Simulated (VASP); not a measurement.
# NbB2 (P6/mmm) in VASP: further runs

The runs below take NbB2 through relaxation of cell and atoms, single point, with PBEsol.

All numbers are computed with VASP 6.6.1; they aren't measurements. Logs are shortened: lines on timing, memory, paths and dates and some standing lists are left out, and cuts for length are marked.

**1. The cell of the first run**

It takes space group P6/mmm (No. 191, hexagonal). The conventional cell has a = 3.094 Å, b = 3.094 Å, c = 3.292 Å, α = 90.00°, β = 90.00°, γ = 120.00°. Within 3.2 Å of Nb (site symmetry 6/mmm) lie 12 B at 2.43 Å and 6 Nb at 3.09 Å. B (site symmetry -6m2) has 3 B at 1.79 Å within 2.4 Å.

**2. Relaxation of cell and atoms, PBEsol**

The input, INCAR:

```
PREC = Accurate
ENCUT = 600
EDIFF = 1E-6
ISMEAR = -1
SIGMA = 0.15
LREAL = False
LASPH = True
NELM = 100
ALGO = Normal
ISIF = 3
LWAVE = False
LCHARG = False
GGA = PS
IBRION = 2
NSW = 80
EDIFFG = -0.001
```

The input, KPOINTS:

```
regular mesh
0
Gamma
  15 15 12
```

The input, POSCAR:

```
NbB2
1.0
    3.0943402730      0.0000000000      0.0000000000
   -1.5471701365      2.6797772844      0.0000000000
    0.0000000000      0.0000000000      3.2915957266
Nb B
1 2
Direct
    0.0000000000      0.0000000000      0.0000000000
    0.3333333333      0.6666666667      0.5000000000
    0.6666666667      0.3333333333      0.5000000000
```

Potentials or basis: VASP PAW PBE potentials, release 64 (Nb_sv, B).

Run with:

```bash
> cat potpaw_PBE.64/Nb_sv/POTCAR potpaw_PBE.64/B/POTCAR > POTCAR
> mpirun -np 1 vasp_std > vasp.out
```

OUTCAR:

```text
PREC = Accurate
   ENCUT = 600
   EDIFF = 1E-6
   ISMEAR = -1
   LREAL = False
   LASPH = True
   NELM = 100
   ISIF = 3
   GGA = PS
   IBRION = 2
   NSW = 80
   EDIFFG = -0.001

 ion  position               nearest neighbor table
   1  0.000  0.000  0.000-   2 2.43   3 2.43   2 2.43   3 2.43   3 2.43   3 2.43   2 2.43   2 2.43
                             3 2.43   3 2.43   2 2.43   2 2.43
   2  0.333  0.667  0.500-   3 1.79   3 1.79   3 1.79   1 2.43   1 2.43   1 2.43   1 2.43   1 2.43
                             1 2.43
   3  0.667  0.333  0.500-   2 1.79   2 1.79   2 1.79   1 2.43   1 2.43   1 2.43   1 2.43   1 2.43
                             1 2.43

  LATTYP: Found a hexagonal cell.
 ALAT       =     3.0943402730
 C/A-ratio  =     1.0637471759

  Lattice vectors:

 A1 = (   3.0943402730,   0.0000000000,   0.0000000000)
 A2 = (  -1.5471701365,   2.6797772844,   0.0000000000)
 A3 = (   0.0000000000,   0.0000000000,   3.2915957266)

Analysis of symmetry for initial positions (statically):
=====================================================================
 Subroutine PRICEL returns:
 Original cell was already a primitive cell.

 Routine SETGRP: Setting up the symmetry group for a
 hexagonal supercell.

 Subroutine GETGRP returns: Found 24 space group operations
 (whereof 24 operations were pure point group operations)
 out of a pool of 24 trial point group operations.

The static configuration has the point symmetry D_6h.

Analysis of symmetry for dynamics (positions and initial velocities):
=====================================================================
 Subroutine PRICEL returns:
 Original cell was already a primitive cell.

 Routine SETGRP: Setting up the symmetry group for a
 hexagonal supercell.

 Subroutine GETGRP returns: Found 24 space group operations
 (whereof 24 operations were pure point group operations)
 out of a pool of 24 trial point group operations.

The dynamic configuration has the point symmetry D_6h.

 Subroutine INISYM returns: Found 24 space group operations
 (whereof 24 operations are pure point group operations),
 and found     1 'primitive' translations

----------------------------------------------------------------------------------------

                                     Primitive cell

  volume of cell :      27.2944

  direct lattice vectors                    reciprocal lattice vectors
     3.094340273  0.000000000  0.000000000     0.323170664  0.186582670  0.000000000
    -1.547170136  2.679777284  0.000000000     0.000000000  0.373165339  0.000000000
     0.000000000  0.000000000  3.291595727     0.000000000  0.000000000  0.303804016

  length of vectors
     3.094340273  3.094340273  3.291595727     0.373165339  0.373165339  0.303804016

  position of ions in fractional coordinates (direct lattice)
     0.000000000  0.000000000  0.000000000
     0.333333333  0.666666667  0.500000000
     0.666666667  0.333333333  0.500000000

  ion indices of the primitive-cell ions
   primitive index   ion index
                 1           1
                 2           2
                 3           3

----------------------------------------------------------------------------------------

 KPOINTS: regular mesh

Automatic generation of k-mesh.
 Grid dimensions read from file:
 generate k-points for:   15   15   12

 Generating k-lattice:

  Cartesian coordinates                     Fractional coordinates (reciprocal lattice)
     0.021544711  0.012438845  0.000000000     0.066666667  0.000000000  0.000000000
     0.000000000  0.024877689  0.000000000     0.000000000  0.066666667  0.000000000
     0.000000000  0.000000000  0.025317001     0.000000000  0.000000000  0.083333333

  Length of vectors
     0.024877689  0.024877689  0.025317001

  Shift w.r.t. Gamma in fractional coordinates (k-lattice)
     0.000000000  0.000000000  0.000000000

 Subroutine IBZKPT returns following result:
 ===========================================

 Found    189 irreducible k-points:

 Following reciprocal coordinates:
            Coordinates               Weight
  0.000000  0.000000  0.000000      1.000000
  0.066667  0.000000  0.000000      6.000000
  0.133333  0.000000  0.000000      6.000000
  0.200000  0.000000  0.000000      6.000000
  0.266667  0.000000  0.000000      6.000000
  0.333333  0.000000  0.000000      6.000000
[... 16 lines left out ...]
  0.333333  0.200000  0.000000     12.000000
  0.400000  0.200000  0.000000      6.000000
 [... further k-points ...]
   k-points           NKPTS =    189   k-points in BZ     NKDIM =    189   number of bands    NBANDS=     13
   number of dos      NEDOS =    301   number of ions     NIONS =      3
   total plane-waves  NPLWV =  21952
   dimension x,y,z NGX =    28 NGY =   28 NGZ =   28
   dimension x,y,z NGXF=    56 NGYF=   56 NGZF=   56
   ions per type =               1   2
   NGX,Y,Z   is equivalent  to a cutoff of  15.04, 15.04, 14.14 a.u.
   NGXF,Y,Z  is equivalent  to a cutoff of  30.09, 30.09, 28.28 a.u.
 SYSTEM =  unknown system
   PREC   = accura    normal or accurate (medium, high low for compatibility)
   ISTART =      0    job   : 0-new  1-cont  2-samecut
   ICHARG =      2    charge: 1-file 2-atom 10-const
   ISPIN  =      1    spin polarized calculation?
   LNONCOLLINEAR =      F non collinear calculations
   LSORBIT =      F    spin-orbit coupling
   LASPH  =      T    aspherical Exc in radial PAW
   ENCUT  =  600.0 eV  44.10 Ry    6.64 a.u.   6.18  6.18  6.57*2*pi/ulx,y,z
   NELM   =    100;   NELMIN=  2; NELMDL= -5     # of ELM steps
   EDIFF  = 0.1E-05   stopping-criterion for ELM
   LREAL  =      F    real-space projection
   EDIFFG = -.1E-02   stopping-criterion for IOM
   NSW    =     80    number of steps for IOM
   IBRION =      2    ionic relax: 0-MD 1-quasi-New 2-CG
   NFREE  =      1    steps in history (QN), initial steepest desc. (CG)
   ISIF   =      3    stress and relaxation
   ISYM   =      2    0-nonsym 1-usesym 2-fastsym
   POTIM  = 0.5000    time-step for ionic-motion
   TEBEG  =    0.0;   TEEND  =   0.0 temperature during run
   PSTRESS=    0.0 pullay stress
   NELECT =      19.0000    total number of electrons
   NUPDOWN=      -1.0000    fix difference up-down
   EMIN   =  10.00;   EMAX   =-10.00  energy-range for DOS
   EFERMI =   0.00;   METHOD = LEGACY
   ISMEAR =    -1;   SIGMA  =   0.15  broadening in eV -4-tet -1-fermi 0-gaus
   EFERMI_NEDOS =   21; number of points for ismear=-14 and -15
   IALGO  =     38    algorithm
   IMIX   =      4    mixing-type and parameters
     AMIX     =   0.40;   BMIX     =  1.00
     AMIX_MAG =   1.60;   BMIX_MAG =  1.00
  volume/ion in A,a.u.               =       9.10        61.40
  Fermi-wavevector in a.u.,A,eV,Ry     =   1.450892  2.741787 28.641437  2.105086
  Thomas-Fermi vector in A             =   2.568451
   LORBIT       =      0    0 simple, 1 ext, 2 COOP (PROOUT), +10 PAW based schemes
   GGA     = PS    functional components
   LHFCALC =     F    Hartree Fock is set to
   AEXX    =    0.0000 exact exchange contribution
   IVDW    =     0    specifies the selected vdW correction
   LEPSILON=     F    determine dielectric tensor
   LRPA    =     F    only Hartree local field effects (RPA)
 conjugate gradient relaxation of ions
 non-spin polarized calculation
  energy-cutoff  :      600.00
  volume of cell :       27.29
 maximum number of plane-waves:       931
 NGX is ok and might be reduce to    28
   NGX = 13   NGY = 13   NGZ = 13

--------------------------------------- Ionic step        1  -------------------------------------------

 number of electron      19.0000001 magnetization

 Free energy of the ion-electron system (eV)
  ---------------------------------------------------
  ext. energy  EPLUGINS =         0.00000000
  ---------------------------------------------------
  free energy    TOTEN  =       -27.44375527 eV

  energy without entropy =      -27.37124189  energy(sigma->0) =      -27.40749858

------------------------ aborting loop because EDIFF is reached ----------------------------------------

  FORCE on cell =-STRESS in cart. coord.  units (eV):
  Direction    XX          YY          ZZ          XY          YZ          ZX
  --------------------------------------------------------------------------------------
  -------------------------------------------------------------------------------------
  Total        0.0363858      0.0363858     -0.0064445      0.0000000      0.0000000      0.0000000
  in kB        2.1358432      2.1358432     -0.3782927      0.0000000      0.0000000      0.0000000
  external PRESSURE =       1.2977979 kB  Pullay stress =       0.0000000 kB
[... 92 lines left out ...]
  FREE ENERGIE OF THE ION-ELECTRON SYSTEM (eV)
  ---------------------------------------------------
  free  energy   TOTEN  =       -27.4437616722 eV

  energy  without entropy=      -27.3712351609  energy(sigma->0) =      -27.40749842

[... ionic steps 4 to 8 ...]

--------------------------------------- Ionic step        9  -------------------------------------------

 number of electron      19.0000001 magnetization

------------------------ aborting loop because EDIFF is reached ----------------------------------------
[... 69 lines left out ...]
--------------------------------------- Ionic step       11  -------------------------------------------

 number of electron      19.0000001 magnetization

 Free energy of the ion-electron system (eV)
  ---------------------------------------------------
  ext. energy  EPLUGINS =         0.00000000
  ---------------------------------------------------
  free energy    TOTEN  =       -27.44376736 eV

  energy without entropy =      -27.37130608  energy(sigma->0) =      -27.40753672

 E-fermi :  12.6329     XC(G=0): -13.2371

 val. band max:       12.6232235721   @ k =   0.2667   0.2000   0.2500
 cond. band min:      12.6471317376   @ k =   0.3333   0.0667   0.1667
 fundamental gap:      0.0239081655
 Fermi energy:        12.6329130143

 k-point     1 :       0.0000    0.0000    0.0000
  band No.  band energies     occupation
      1     -43.0038      2.00000
      2     -19.2134      2.00000
      3     -18.7629      2.00000
      4     -18.7629      2.00000
      5      -1.7202      2.00000
      6       8.2239      2.00000
      7       8.2239      2.00000
      8       8.2761      2.00000
      9       9.5234      2.00000
     10      13.9076      0.00041
     11      13.9076      0.00041
     12      15.8677      0.00000
     13      15.8677      0.00000
[... 354 lines left out ...]
  band No.  band energies     occupation
      1     -42.9043      2.00000
      2     -19.4421      2.00000
      3     -19.1140      2.00000
      4     -19.0693      2.00000
      5       2.6988      2.00000
      6       3.0456      2.00000
      7       5.5741      2.00000
      8       7.9299      2.00000
      9      10.2849      2.00000
     10      10.8415      1.99999
     11      13.6622      0.00209
     12      14.8054      0.00000
     13      17.9409      0.00000

 [... further k-points ...]

------------------------ aborting loop because EDIFF is reached ----------------------------------------

  FORCE on cell =-STRESS in cart. coord.  units (eV):
  Direction    XX          YY          ZZ          XY          YZ          ZX
  --------------------------------------------------------------------------------------
  -------------------------------------------------------------------------------------
  Total       -0.0003170     -0.0003170     -0.0027056      0.0000000      0.0000000     -0.0000000
  in kB       -0.0185991     -0.0185991     -0.1587648      0.0000000      0.0000000     -0.0000000
  external PRESSURE =      -0.0653210 kB  Pullay stress =       0.0000000 kB
[... 18 lines left out ...]
  FREE ENERGIE OF THE ION-ELECTRON SYSTEM (eV)
  ---------------------------------------------------
  free  energy   TOTEN  =       -27.4437673575 eV

  energy  without entropy=      -27.3713060823  energy(sigma->0) =      -27.40753672

 reached required accuracy - stopping structural energy minimisation
```

Wall time 2.9 min (1 thread of AMD EPYC 9R14 (Zen 4), shared host); peak memory 0.2 GiB.

What came out:

```
Free energy                            : -27.4438 eV
Relaxed volume                         : 9.10 Å³/atom
Relaxed cell                           : a = 3.096 Å, b = 3.096 Å, c = 3.290 Å, α = 90.00°, β = 90.00°, γ = 120.00°
Space group after relaxing (to 0.05 Å) : P6/mmm (No. 191)
Energy gained by relaxing              : 0.0 meV/atom
Ionic steps                            : 11
Pressure after relaxing                : 0.0 GPa
```

Final structure:
```xyz
3
Lattice="3.0955 0.0000 0.0000 -1.5478 2.6808 0.0000 0.0000 0.0000 3.2901" Properties=species:S:1:pos:R:3 pbc="T T T"
Nb    0.0000    0.0000    3.2901
B     0.0000    1.7872    1.6451
B     1.5478    0.8936    1.6451
```

Caveat: the PAW data sets were made with another functional, which shifts forces and pressure a little.

[end of part 1 of 4]
